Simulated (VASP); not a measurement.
# NaLaS2 (P4/mmm) in VASP: further runs, part 2 of 4

VASP 6.6.1. The steps go on from the part before.

## (3) Single point, r2SCAN

Input file POSCAR:

```
NaLaS2
1.0
    4.2019700000      0.0000000000      0.0000000000
    0.0000000000      4.2019700000      0.0000000000
    0.0000000000      0.0000000000      5.6556110000
Na La S
1 1 2
Direct
    0.0000000000      0.0000000000      0.0000000000
    0.5000000000      0.5000000000      0.5000000000
    0.0000000000      0.0000000000      0.5000000000
    0.5000000000      0.5000000000      0.0000000000
```

Input file INCAR.step1:

```
ALGO = Normal
EDIFF = 1E-4
ENCUT = 520
GGA = PE
ISMEAR = 0
LASPH = True
LCHARG = False
LREAL = False
LWAVE = True
NBANDS = 23
NELM = 100
PREC = Accurate
SIGMA = 0.01
```

Input file INCAR.step2:

```
ALGO = Normal
EDIFF = 1E-6
ENCUT = 520
ISIF = 2
ISMEAR = 0
ISTART = 1
LASPH = True
LCHARG = True
LELF = True
LMIXTAU = True
LREAL = False
LVHAR = True
LWAVE = False
METAGGA = R2SCAN
NBANDS = 23
NELM = 100
PREC = Accurate
SIGMA = 0.01
```

Input file KPOINTS:

```
k-points
0
Gamma
  3 3 2
```

Potentials or basis: VASP PAW PBE potentials, release 64 (Na_pv, La, S).

Run with:

```sh
cat potpaw_PBE.64/Na_pv/POTCAR potpaw_PBE.64/La/POTCAR potpaw_PBE.64/S/POTCAR > POTCAR
cp INCAR.step1 INCAR
mpirun -np 1 vasp_std > vasp.out
cp INCAR.step2 INCAR
mpirun -np 1 vasp_std > vasp.out
```

OUTCAR:

```text
EDIFF = 1E-6
   ENCUT = 520
   ISIF = 2
   ISMEAR = 0
   ISTART = 1
   LASPH = True
   LREAL = False
   METAGGA = R2SCAN
   NELM = 100
   PREC = Accurate

 ion  position               nearest neighbor table
   1  0.000  0.000  0.000-
   2  0.500  0.500  0.500-   4 2.83   4 2.83   3 2.97   3 2.97   3 2.97   3 2.97
   3  0.000  0.000  0.500-   2 2.97   2 2.97   2 2.97   2 2.97
   4  0.500  0.500  0.000-   2 2.83   2 2.83

  LATTYP: Found a simple tetragonal cell.
 ALAT       =     4.2019700000
 C/A-ratio  =     1.3459427364

  Lattice vectors:

 A1 = (   4.2019700000,   0.0000000000,   0.0000000000)
 A2 = (   0.0000000000,   4.2019700000,   0.0000000000)
 A3 = (   0.0000000000,   0.0000000000,   5.6556110000)

Analysis of symmetry for initial positions (statically):
=====================================================================
 Subroutine PRICEL returns:
 Original cell was already a primitive cell.

 Routine SETGRP: Setting up the symmetry group for a
 simple tetragonal supercell.

 Subroutine GETGRP returns: Found 16 space group operations
 (whereof 16 operations were pure point group operations)
 out of a pool of 16 trial point group operations.

The static configuration has the point symmetry D_4h.

Analysis of symmetry for dynamics (positions and initial velocities):
=====================================================================
 Subroutine PRICEL returns:
 Original cell was already a primitive cell.

 Routine SETGRP: Setting up the symmetry group for a
 simple tetragonal supercell.

 Subroutine GETGRP returns: Found 16 space group operations
 (whereof 16 operations were pure point group operations)
 out of a pool of 16 trial point group operations.

The dynamic configuration has the point symmetry D_4h.

 Subroutine INISYM returns: Found 16 space group operations
 (whereof 16 operations are pure point group operations),
 and found     1 'primitive' translations

----------------------------------------------------------------------------------------

                                     Primitive cell

  volume of cell :      99.8586

  direct lattice vectors                    reciprocal lattice vectors
     4.201970000  0.000000000  0.000000000     0.237983612  0.000000000  0.000000000
     0.000000000  4.201970000  0.000000000     0.000000000  0.237983612  0.000000000
     0.000000000  0.000000000  5.655611000     0.000000000  0.000000000  0.176815555

  length of vectors
     4.201970000  4.201970000  5.655611000     0.237983612  0.237983612  0.176815555

  position of ions in fractional coordinates (direct lattice)
     0.000000000  0.000000000  0.000000000
     0.500000000  0.500000000  0.500000000
     0.000000000  0.000000000  0.500000000
     0.500000000  0.500000000  0.000000000

  ion indices of the primitive-cell ions
   primitive index   ion index
                 1           1
                 2           2
                 3           3
                 4           4

----------------------------------------------------------------------------------------

 KPOINTS: k-points

Automatic generation of k-mesh.
 Grid dimensions read from file:
 generate k-points for:    3    3    2

 Generating k-lattice:

  Cartesian coordinates                     Fractional coordinates (reciprocal lattice)
     0.079327871  0.000000000  0.000000000     0.333333333  0.000000000  0.000000000
     0.000000000  0.079327871  0.000000000     0.000000000  0.333333333  0.000000000
     0.000000000  0.000000000  0.088407778     0.000000000  0.000000000  0.500000000

  Length of vectors
     0.079327871  0.079327871  0.088407778

  Shift w.r.t. Gamma in fractional coordinates (k-lattice)
     0.000000000  0.000000000  0.000000000

 Subroutine IBZKPT returns following result:
 ===========================================

 Found      6 irreducible k-points:

 Following reciprocal coordinates:
            Coordinates               Weight
  0.000000  0.000000  0.000000      1.000000
  0.333333  0.000000  0.000000      4.000000
  0.333333  0.333333  0.000000      4.000000
  0.000000  0.000000  0.500000      1.000000
  0.333333  0.000000  0.500000      4.000000
  0.333333  0.333333  0.500000      4.000000
   k-points           NKPTS =      6   k-points in BZ     NKDIM =      6   number of bands    NBANDS=     23
   number of dos      NEDOS =    301   number of ions     NIONS =      4
   total plane-waves  NPLWV =  43008
   dimension x,y,z NGX =    32 NGY =   32 NGZ =   42
   dimension x,y,z NGXF=    64 NGYF=   64 NGZF=   84
   ions per type =               1   1   2
   NGX,Y,Z   is equivalent  to a cutoff of  12.66, 12.66, 12.35 a.u.
   NGXF,Y,Z  is equivalent  to a cutoff of  25.32, 25.32, 24.69 a.u.
 SYSTEM =  unknown system
   PREC   = accura    normal or accurate (medium, high low for compatibility)
   ISTART =      1    job   : 0-new  1-cont  2-samecut
   ICHARG =      0    charge: 1-file 2-atom 10-const
   ISPIN  =      1    spin polarized calculation?
   LNONCOLLINEAR =      F non collinear calculations
   LSORBIT =      F    spin-orbit coupling
   LASPH  =      T    aspherical Exc in radial PAW
   ENCUT  =  520.0 eV  38.22 Ry    6.18 a.u.   7.81  7.81 10.52*2*pi/ulx,y,z
   NELM   =    100;   NELMIN=  2; NELMDL=  0     # of ELM steps
   EDIFF  = 0.1E-05   stopping-criterion for ELM
   LREAL  =      F    real-space projection
   EDIFFG = 0.1E-04   stopping-criterion for IOM
   NSW    =      0    number of steps for IOM
   IBRION =     -1    ionic relax: 0-MD 1-quasi-New 2-CG
   NFREE  =      0    steps in history (QN), initial steepest desc. (CG)
   ISIF   =      2    stress and relaxation
   ISYM   =      2    0-nonsym 1-usesym 2-fastsym
   POTIM  = 0.5000    time-step for ionic-motion
   TEBEG  =    0.0;   TEEND  =   0.0 temperature during run
   PSTRESS=    0.0 pullay stress
   NELECT =      30.0000    total number of electrons
   NUPDOWN=      -1.0000    fix difference up-down
   EMIN   =  10.00;   EMAX   =-10.00  energy-range for DOS
   EFERMI =   0.00;   METHOD = LEGACY
   ISMEAR =     0;   SIGMA  =   0.01  broadening in eV -4-tet -1-fermi 0-gaus
   EFERMI_NEDOS =   21; number of points for ismear=-14 and -15
   IALGO  =     38    algorithm
   IMIX   =      4    mixing-type and parameters
     AMIX     =   0.40;   BMIX     =  1.00
     AMIX_MAG =   1.60;   BMIX_MAG =  1.00
  volume/ion in A,a.u.               =      24.96       168.47
  Fermi-wavevector in a.u.,A,eV,Ry     =   1.096445  2.071980 16.356804  1.202191
  Thomas-Fermi vector in A             =   2.232787
   LORBIT       =      0    0 simple, 1 ext, 2 COOP (PROOUT), +10 PAW based schemes
   METAGGA = R2SCAN    functional components
   LHFCALC =     F    Hartree Fock is set to
   AEXX    =    0.0000 exact exchange contribution
   IVDW    =     0    specifies the selected vdW correction
   LEPSILON=     F    determine dielectric tensor
   LRPA    =     F    only Hartree local field effects (RPA)
 non-spin polarized calculation
 Gauss-broadening in eV      SIGMA  =   0.01
  energy-cutoff  :      520.00
  volume of cell :       99.86
 maximum number of plane-waves:      2703
 NGX is ok and might be reduce to    32
   NGX = 15   NGY = 15   NGZ = 21

 number of electron      30.0000000 magnetization

 Free energy of the ion-electron system (eV)
  ---------------------------------------------------
  ext. energy  EPLUGINS =         0.00000000
  ---------------------------------------------------
  free energy    TOTEN  =       -57.45190347 eV

  energy without entropy =      -57.45190347  energy(sigma->0) =      -57.45190347

 E-fermi :   3.6194     XC(G=0):  -9.4813

 val. band max:        3.5374534666   @ k =   0.3333   0.0000   0.0000
 cond. band min:       4.6370135283   @ k =   0.0000   0.0000   0.0000
 fundamental gap:      1.0995600617
 Fermi energy:         3.6193782282

 k-point     1 :       0.0000    0.0000    0.0000
  band No.  band energies     occupation
      1     -29.2107      2.00000
      2     -19.3831      2.00000
      3     -19.3465      2.00000
      4     -19.3465      2.00000
      5     -12.4958      2.00000
      6     -12.4638      2.00000
[... 145 lines left out ...]
     22       7.4068      0.00000
     23       8.1174      0.00000

------------------------ aborting loop because EDIFF is reached ----------------------------------------

  FORCE on cell =-STRESS in cart. coord.  units (eV):
  Direction    XX          YY          ZZ          XY          YZ          ZX
  --------------------------------------------------------------------------------------
  -------------------------------------------------------------------------------------
  Total       -0.0514978     -0.0514978      0.2904021      0.0000000      0.0000000      0.0000000
  in kB       -0.8262544     -0.8262544      4.6593450      0.0000000      0.0000000      0.0000000
  external PRESSURE =       1.0022787 kB  Pullay stress =       0.0000000 kB

 VOLUME and BASIS-vectors are now :
 -----------------------------------------------------------------------------
  energy-cutoff  :      520.00
  volume of cell :       99.86
      direct lattice vectors                 reciprocal lattice vectors
     4.201970000  0.000000000  0.000000000     0.237983612  0.000000000  0.000000000
     0.000000000  4.201970000  0.000000000     0.000000000  0.237983612  0.000000000
     0.000000000  0.000000000  5.655611000     0.000000000  0.000000000  0.176815555

 POSITION                                       TOTAL-FORCE (eV/Angst)
 -----------------------------------------------------------------------------------
      0.00000      0.00000      0.00000         0.000000      0.000000      0.000000
      2.10099      2.10099      2.82781         0.000000      0.000000      0.000000
      0.00000      0.00000      2.82781         0.000000      0.000000      0.000000
      2.10099      2.10099      0.00000         0.000000      0.000000      0.000000
 -----------------------------------------------------------------------------------
    total drift:                               -0.000000     -0.000000     -0.000000

  FREE ENERGIE OF THE ION-ELECTRON SYSTEM (eV)
  ---------------------------------------------------
  free  energy   TOTEN  =       -57.4519034654 eV

  energy  without entropy=      -57.4519034654  energy(sigma->0) =      -57.45190347
```

It took 63 s on 1 thread of Intel Xeon Platinum 8259CL at 2.50GHz (Skylake/Cascade Lake), shared host; peak memory 0.21 GiB.

Results:

| Quantity | Value |
| --- | --- |
| Free energy | -57.4519 eV |
| Pressure | 0.1 GPa |
| Band gap on the k mesh | 1.10 eV, indirect (least direct gap 1.12 eV) |

Caveat: the k mesh is coarse (spacing up to 0.56 Å⁻¹), so the values aren't converged; the PAW data sets were made with another functional, which shifts forces and pressure a little; spin-orbit coupling is left out, which moves the levels of the heavy elements; an odd mesh through Γ misses points on the zone boundary, where band edges often lie.

(Part 2 of 4 ends here.)
